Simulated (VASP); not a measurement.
A run of VASP 6.6.1 is set up as follows.

File INCAR:

```
ALGO = Normal
DIPOL = 0.5 0.5 0.500
EDIFF = 1E-7
ENCUT = 520
GGA = PE
IDIPOL = 3
ISIF = 2
ISMEAR = -1
LASPH = True
LCHARG = False
LDIPOL = True
LREAL = False
LWAVE = False
NBANDS = 40
NELM = 100
PREC = Accurate
SIGMA = 0.05
```

The input KPOINTS:

```
k-points
0
Gamma
  11 11 1
```

Contents of POSCAR:

```
PtAu
1.0
    2.8192956260      0.0000000000      0.0000000000
   -1.4096478130      2.4415816329      0.0000000000
    0.0000000000      0.0000000000     26.8835143118
Pt Au
3 3
Direct
    0.3333333333      0.6666666667      0.2789813829
    0.0000000000      0.0000000000      0.4557962766
    0.6666666667      0.3333333333      0.6326111703
    0.6666666667      0.3333333333      0.3673888297
    0.3333333333      0.6666666667      0.5442037234
    0.0000000000      0.0000000000      0.7210186171
```

Potentials or basis: VASP PAW PBE potentials, release 64 (Pt, Au).

Run with:

```sh
$ cat potpaw_PBE.64/Pt/POTCAR potpaw_PBE.64/Au/POTCAR > POTCAR
$ mpirun -np 1 vasp_std > vasp.out
```

(1) Predict the largest force.

(2) Estimate the band gap on the k mesh.

Answers

(1) 0.252 eV/Å.

(2) none (metal or under the smearing width).

Time and hardware: the PBE single point behind this (6 atoms in its input) took 4.5 min on one MPI rank of AMD EPYC 7R13 (Zen 3). The host was shared with other jobs.
